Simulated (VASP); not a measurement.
# EuZn (Pm-3m) in VASP: single point with LDA

Aim: the single point of EuZn with LDA.

All numbers are computed with VASP 6.6.1; they aren't measurements. Logs are shortened: lines on timing, memory, paths and dates and some standing lists are left out, and cuts for length are marked.

## (1) The cell of the first run

Symmetry: Pm-3m, No. 221, cubic system. Conventional cell: a = 3.730 Å, b = 3.730 Å, c = 3.730 Å, α = 90.00°, β = 90.00°, γ = 90.00°. Eu (site symmetry m-3m) has 8 Zn at 3.23 Å and 6 Eu at 3.73 Å within 4.2 Å. Zn (site symmetry m-3m) has 8 Eu at 3.23 Å and 6 Zn at 3.73 Å within 4.2 Å.

## (2) Single point, LDA (25.95 Å³/atom)

INCAR

```
SYSTEM = EuZn
PREC = Accurate ; ENCUT = 690
EDIFF = 1E-6 ; ISMEAR = -1
SIGMA = 0.08 ; LREAL = .False.
LASPH = .True. ; NELM = 300
ALGO = All ; ISIF = 2
LWAVE = .False. ; LCHARG = .False.
GGA = CA ; NBANDS = 22
GGA_COMPAT = .False. ; LMAXMIX = 6
ISEARCH = 1 ; KPAR = 4
```

KPOINTS

```
Automatic mesh
0
Gamma
  9 9 9
  0 0 0
```

POSCAR

```
EuZn
1.0
    3.7302639020      0.0000000000      0.0000000000
    0.0000000000      3.7302639020      0.0000000000
    0.0000000000      0.0000000000      3.7302639020
Eu Zn
1 1
Direct
    0.0000000000      0.0000000000      0.0000000000
    0.5000000000      0.5000000000      0.5000000000
```

Potentials or basis: VASP PAW PBE potentials, release 64 (Eu, Zn).

Command:

```bash
$ cat potpaw_PBE.64/Eu/POTCAR potpaw_PBE.64/Zn/POTCAR > POTCAR
$ mpirun -np 4 vasp_std > vasp.out
```

OUTCAR:

```text
SYSTEM = EuZn
   PREC = Accurate
   ENCUT = 690
   EDIFF = 1E-6
   ISMEAR = -1
   LREAL = .False.
   LASPH = .True.
   NELM = 300
   ISIF = 2
   GGA = CA

 ion  position               nearest neighbor table
   1  0.000  0.000  0.000-   2 3.23   2 3.23   2 3.23   2 3.23   2 3.23   2 3.23   2 3.23   2 3.23

   2  0.500  0.500  0.500-   1 3.23   1 3.23   1 3.23   1 3.23   1 3.23   1 3.23   1 3.23   1 3.23

  LATTYP: Found a simple cubic cell.
 ALAT       =     3.7302639020

  Lattice vectors:

 A1 = (   3.7302639020,   0.0000000000,   0.0000000000)
 A2 = (   0.0000000000,   3.7302639020,   0.0000000000)
 A3 = (   0.0000000000,   0.0000000000,   3.7302639020)

Analysis of symmetry for initial positions (statically):
=====================================================================
 Subroutine PRICEL returns:
 Original cell was already a primitive cell.

 Routine SETGRP: Setting up the symmetry group for a
 simple cubic supercell.

 Subroutine GETGRP returns: Found 48 space group operations
 (whereof 48 operations were pure point group operations)
 out of a pool of 48 trial point group operations.

The static configuration has the point symmetry O_h .

Analysis of symmetry for dynamics (positions and initial velocities):
=====================================================================
 Subroutine PRICEL returns:
 Original cell was already a primitive cell.

 Routine SETGRP: Setting up the symmetry group for a
 simple cubic supercell.

 Subroutine GETGRP returns: Found 48 space group operations
 (whereof 48 operations were pure point group operations)
 out of a pool of 48 trial point group operations.

The dynamic configuration has the point symmetry O_h .

 Subroutine INISYM returns: Found 48 space group operations
 (whereof 48 operations are pure point group operations),
 and found     1 'primitive' translations

----------------------------------------------------------------------------------------

                                     Primitive cell

  volume of cell :      51.9061

  direct lattice vectors                    reciprocal lattice vectors
     3.730263902  0.000000000  0.000000000     0.268077548  0.000000000  0.000000000
     0.000000000  3.730263902  0.000000000     0.000000000  0.268077548  0.000000000
     0.000000000  0.000000000  3.730263902     0.000000000  0.000000000  0.268077548

  length of vectors
     3.730263902  3.730263902  3.730263902     0.268077548  0.268077548  0.268077548

  position of ions in fractional coordinates (direct lattice)
     0.000000000  0.000000000  0.000000000
     0.500000000  0.500000000  0.500000000

  ion indices of the primitive-cell ions
   primitive index   ion index
                 1           1
                 2           2

----------------------------------------------------------------------------------------

 KPOINTS: Automatic mesh

Automatic generation of k-mesh.
 Grid dimensions read from file:
 generate k-points for:    9    9    9

 Generating k-lattice:

  Cartesian coordinates                     Fractional coordinates (reciprocal lattice)
     0.029786394  0.000000000  0.000000000     0.111111111  0.000000000  0.000000000
     0.000000000  0.029786394  0.000000000     0.000000000  0.111111111  0.000000000
     0.000000000  0.000000000  0.029786394     0.000000000  0.000000000  0.111111111

  Length of vectors
     0.029786394  0.029786394  0.029786394

  Shift w.r.t. Gamma in fractional coordinates (k-lattice)
     0.000000000  0.000000000  0.000000000

 Subroutine IBZKPT returns following result:
 ===========================================

 Found     35 irreducible k-points:

 Following reciprocal coordinates:
            Coordinates               Weight
  0.000000  0.000000  0.000000      1.000000
  0.111111  0.000000  0.000000      6.000000
  0.222222  0.000000  0.000000      6.000000
  0.333333  0.000000  0.000000      6.000000
  0.444444  0.000000  0.000000      6.000000
  0.111111  0.111111  0.000000     12.000000
[... 16 lines left out ...]
  0.333333  0.333333  0.111111     24.000000
  0.444444  0.333333  0.111111     48.000000
 [... further k-points ...]
   k-points           NKPTS =     35   k-points in BZ     NKDIM =     35   number of bands    NBANDS=     22
   number of dos      NEDOS =    301   number of ions     NIONS =      2
   total plane-waves  NPLWV =  32768
   dimension x,y,z NGX =    32 NGY =   32 NGZ =   32
   dimension x,y,z NGXF=    64 NGYF=   64 NGZF=   64
   ions per type =               1   1
   NGX,Y,Z   is equivalent  to a cutoff of  14.26, 14.26, 14.26 a.u.
   NGXF,Y,Z  is equivalent  to a cutoff of  28.52, 28.52, 28.52 a.u.
 SYSTEM =  EuZn
   PREC   = accura    normal or accurate (medium, high low for compatibility)
   ISTART =      0    job   : 0-new  1-cont  2-samecut
   ICHARG =      2    charge: 1-file 2-atom 10-const
   ISPIN  =      1    spin polarized calculation?
   LNONCOLLINEAR =      F non collinear calculations
   LSORBIT =      F    spin-orbit coupling
   LASPH  =      T    aspherical Exc in radial PAW
   ENCUT  =  690.0 eV  50.71 Ry    7.12 a.u.   7.99  7.99  7.99*2*pi/ulx,y,z
   NELM   =    300;   NELMIN=  2; NELMDL= -5     # of ELM steps
   EDIFF  = 0.1E-05   stopping-criterion for ELM
   LREAL  =      F    real-space projection
   EDIFFG = 0.1E-04   stopping-criterion for IOM
   NSW    =      0    number of steps for IOM
   IBRION =     -1    ionic relax: 0-MD 1-quasi-New 2-CG
   NFREE  =      0    steps in history (QN), initial steepest desc. (CG)
   ISIF   =      2    stress and relaxation
   ISYM   =      2    0-nonsym 1-usesym 2-fastsym
   POTIM  = 0.5000    time-step for ionic-motion
   TEBEG  =    0.0;   TEEND  =   0.0 temperature during run
   PSTRESS=    0.0 pullay stress
   NELECT =      29.0000    total number of electrons
   NUPDOWN=      -1.0000    fix difference up-down
   EMIN   =  10.00;   EMAX   =-10.00  energy-range for DOS
   EFERMI =   0.00;   METHOD = LEGACY
   ISMEAR =    -1;   SIGMA  =   0.08  broadening in eV -4-tet -1-fermi 0-gaus
   EFERMI_NEDOS =   21; number of points for ismear=-14 and -15
   IALGO  =     58    algorithm
   IMIX   =      4    mixing-type and parameters
     AMIX     =   0.40;   BMIX     =  1.00
     AMIX_MAG =   1.60;   BMIX_MAG =  1.00
  volume/ion in A,a.u.               =      25.95       175.14
  Fermi-wavevector in a.u.,A,eV,Ry     =   1.348346  2.548004 24.735885  1.818036
  Thomas-Fermi vector in A             =   2.476022
   LORBIT       =      0    0 simple, 1 ext, 2 COOP (PROOUT), +10 PAW based schemes
   GGA     = CA    functional components
   LHFCALC =     F    Hartree Fock is set to
   AEXX    =    0.0000 exact exchange contribution
   IVDW    =     0    specifies the selected vdW correction
   LEPSILON=     F    determine dielectric tensor
   LRPA    =     F    only Hartree local field effects (RPA)
 non-spin polarized calculation
  energy-cutoff  :      690.00
  volume of cell :       51.91
 maximum number of plane-waves:      2173
 NGX is ok and might be reduce to    32
   NGX = 15   NGY = 15   NGZ = 15

 number of electron      29.0000016 magnetization

 Free energy of the ion-electron system (eV)
  ---------------------------------------------------
  ext. energy  EPLUGINS =         0.00000000
  ---------------------------------------------------
  free energy    TOTEN  =        -7.63883161 eV

  energy without entropy =       -6.99394105  energy(sigma->0) =       -7.31638633

 E-fermi :   2.1694     XC(G=0): -10.4470

 val. band max:        2.1662863734   @ k =   0.2222   0.2222   0.1111
 cond. band min:       2.1675141822   @ k =   0.4444   0.2222   0.2222
 fundamental gap:      0.0012278088
 Fermi energy:         2.1693810534

 k-point     1 :       0.0000    0.0000    0.0000
  band No.  band energies     occupation
      1     -38.5357      2.00000
      2     -17.3859      2.00000
      3     -17.3859      2.00000
      4     -17.3859      2.00000
      5      -4.8383      2.00000
      6      -4.8383      2.00000
[... 14 lines left out ...]
     21       6.9925      0.00000
     22       7.0458      0.00000

 k-point     2 :       0.1111    0.0000    0.0000
  band No.  band energies     occupation
      1     -38.5332      2.00000
      2     -17.4365      2.00000
      3     -17.3817      2.00000
      4     -17.3817      2.00000
      5      -4.8338      2.00000
      6      -4.8207      2.00000
[... 14 lines left out ...]
     21       5.9667      0.00000
     22       6.4347      0.00000

 k-point     3 :       0.2222    0.0000    0.0000
  band No.  band energies     occupation
      1     -38.5268      2.00000
      2     -17.5616      2.00000
      3     -17.3710      2.00000
      4     -17.3710      2.00000
      5      -4.8224      2.00000
      6      -4.7776      2.00000
[... 14 lines left out ...]
     21       5.1288      0.00000
     22       6.1756      0.00000

 k-point     4 :       0.3333    0.0000    0.0000
  band No.  band energies     occupation
      1     -38.5196      2.00000
      2     -17.6992      2.00000
      3     -17.3587      2.00000
      4     -17.3587      2.00000
      5      -4.8095      2.00000
      6      -4.7305      2.00000
[... 14 lines left out ...]
     21       4.3522      0.00000
     22       6.9925      0.00000

 k-point     5 :       0.4444    0.0000    0.0000
  band No.  band energies     occupation
      1     -38.5148      2.00000
      2     -17.7866      2.00000
      3     -17.3507      2.00000
      4     -17.3507      2.00000
      5      -4.8010      2.00000
      6      -4.7241      2.00000
[... 14 lines left out ...]
     21       3.9759      0.00000
     22       7.3262      0.00000

 k-point     6 :       0.1111    0.1111    0.0000
  band No.  band energies     occupation
      1     -38.5307      2.00000
      2     -17.4358      2.00000
      3     -17.4277      2.00000
      4     -17.3774      2.00000
      5      -4.8237      2.00000
      6      -4.8096      2.00000
[... 14 lines left out ...]
     21       5.7031      0.00000
     22       7.0587      0.00000

 k-point     7 :       0.2222    0.1111    0.0000
  band No.  band energies     occupation
      1     -38.5244      2.00000
      2     -17.5560      2.00000
      3     -17.4195      2.00000
      4     -17.3667      2.00000
      5      -4.8117      2.00000
      6      -4.7693      2.00000
[... 324 lines left out ...]
      6      -4.7472      2.00000
[... 14 lines left out ...]
     21       4.8952      0.00000
     22       5.6385      0.00000

 k-point    21 :       0.3333    0.2222    0.1111
  band No.  band energies     occupation
      1     -38.5085      2.00000
      2     -17.6683      2.00000
      3     -17.5183      2.00000
      4     -17.3896      2.00000
      5      -4.7722      2.00000
      6      -4.7678      2.00000
[... 14 lines left out ...]
     21       4.4680      0.00000
     22       5.8085      0.00000

 k-point    22 :       0.4444    0.2222    0.1111
  band No.  band energies     occupation
      1     -38.5038      2.00000
      2     -17.7522      2.00000
      3     -17.5077      2.00000
      4     -17.3808      2.00000
      5      -4.7851      2.00000
      6      -4.7654      2.00000
[... 14 lines left out ...]
     21       5.3295      0.00000
     22       5.9313      0.00000

 k-point    23 :       0.3333    0.3333    0.1111
  band No.  band energies     occupation
      1     -38.5014      2.00000
      2     -17.6544      2.00000
      3     -17.6414      2.00000
      4     -17.3762      2.00000
      5      -4.7970      2.00000
      6      -4.7620      2.00000
[... 14 lines left out ...]
     21       5.2763      0.00000
     22       5.6897      0.00000

 k-point    24 :       0.4444    0.3333    0.1111
  band No.  band energies     occupation
      1     -38.4968      2.00000
      2     -17.7302      2.00000
      3     -17.6347      2.00000
      4     -17.3674      2.00000
      5      -4.8141      2.00000
      6      -4.7618      2.00000
[... 14 lines left out ...]
     21       5.1954      0.00000
     22       5.7077      0.00000

 [... further k-points ...]

------------------------ aborting loop because EDIFF is reached ----------------------------------------

  FORCE on cell =-STRESS in cart. coord.  units (eV):
  Direction    XX          YY          ZZ          XY          YZ          ZX
  --------------------------------------------------------------------------------------
  -------------------------------------------------------------------------------------
  Total       -2.6450911     -2.6450911     -2.6450911      0.0000000     -0.0000000      0.0000000
  in kB      -81.6455559    -81.6455559    -81.6455559      0.0000000     -0.0000000      0.0000000
  external PRESSURE =     -81.6455559 kB  Pullay stress =       0.0000000 kB

 VOLUME and BASIS-vectors are now :
 -----------------------------------------------------------------------------
  energy-cutoff  :      690.00
  volume of cell :       51.91
      direct lattice vectors                 reciprocal lattice vectors
     3.730263902  0.000000000  0.000000000     0.268077548  0.000000000  0.000000000
     0.000000000  3.730263902  0.000000000     0.000000000  0.268077548  0.000000000
     0.000000000  0.000000000  3.730263902     0.000000000  0.000000000  0.268077548

 POSITION                                       TOTAL-FORCE (eV/Angst)
 -----------------------------------------------------------------------------------
      0.00000      0.00000      0.00000         0.000000      0.000000      0.000000
      1.86513      1.86513      1.86513         0.000000      0.000000      0.000000
 -----------------------------------------------------------------------------------
    total drift:                                0.000000      0.000000     -0.000000

  FREE ENERGIE OF THE ION-ELECTRON SYSTEM (eV)
  ---------------------------------------------------
  free  energy   TOTEN  =        -7.6388316051 eV

  energy  without entropy=       -6.9939584529  energy(sigma->0) =       -7.31639503
```

It took 29 s on 4 MPI ranks of Intel Xeon Platinum 8375C at 2.90GHz (Ice Lake), shared host; peak memory 0.25 GiB.

Results:

```yaml
Free_energy: -7.6388 eV
Pressure: -8.2 GPa
Band_gap_on_the_k_mesh: zero (an odd number of electrons rules out a gap without spin polarisation)
```

Levels at points of the mesh, in eV from the Fermi level:
| k point | band 12 | band 13 | band 14 | band 15 | band 16 | band 17 | band 18 | band 19 |
| --- | --- | --- | --- | --- | --- | --- | --- | --- |
| (0.00, 0.00, 0.00) | -0.03 | -0.03 | -0.02 | -0.02 | -0.02 | 0.07 | 0.39 | 0.39 |

Caveat: the cell stands under tension; the PAW data sets were made with another functional, which shifts forces and pressure a little; spin-orbit coupling is left out, which moves the levels of the heavy elements; semilocal functionals describe open f shells poorly, which spoils levels, moments and volumes. Spin polarisation is off, so any magnetic state and its effect on volume and gap are missing.
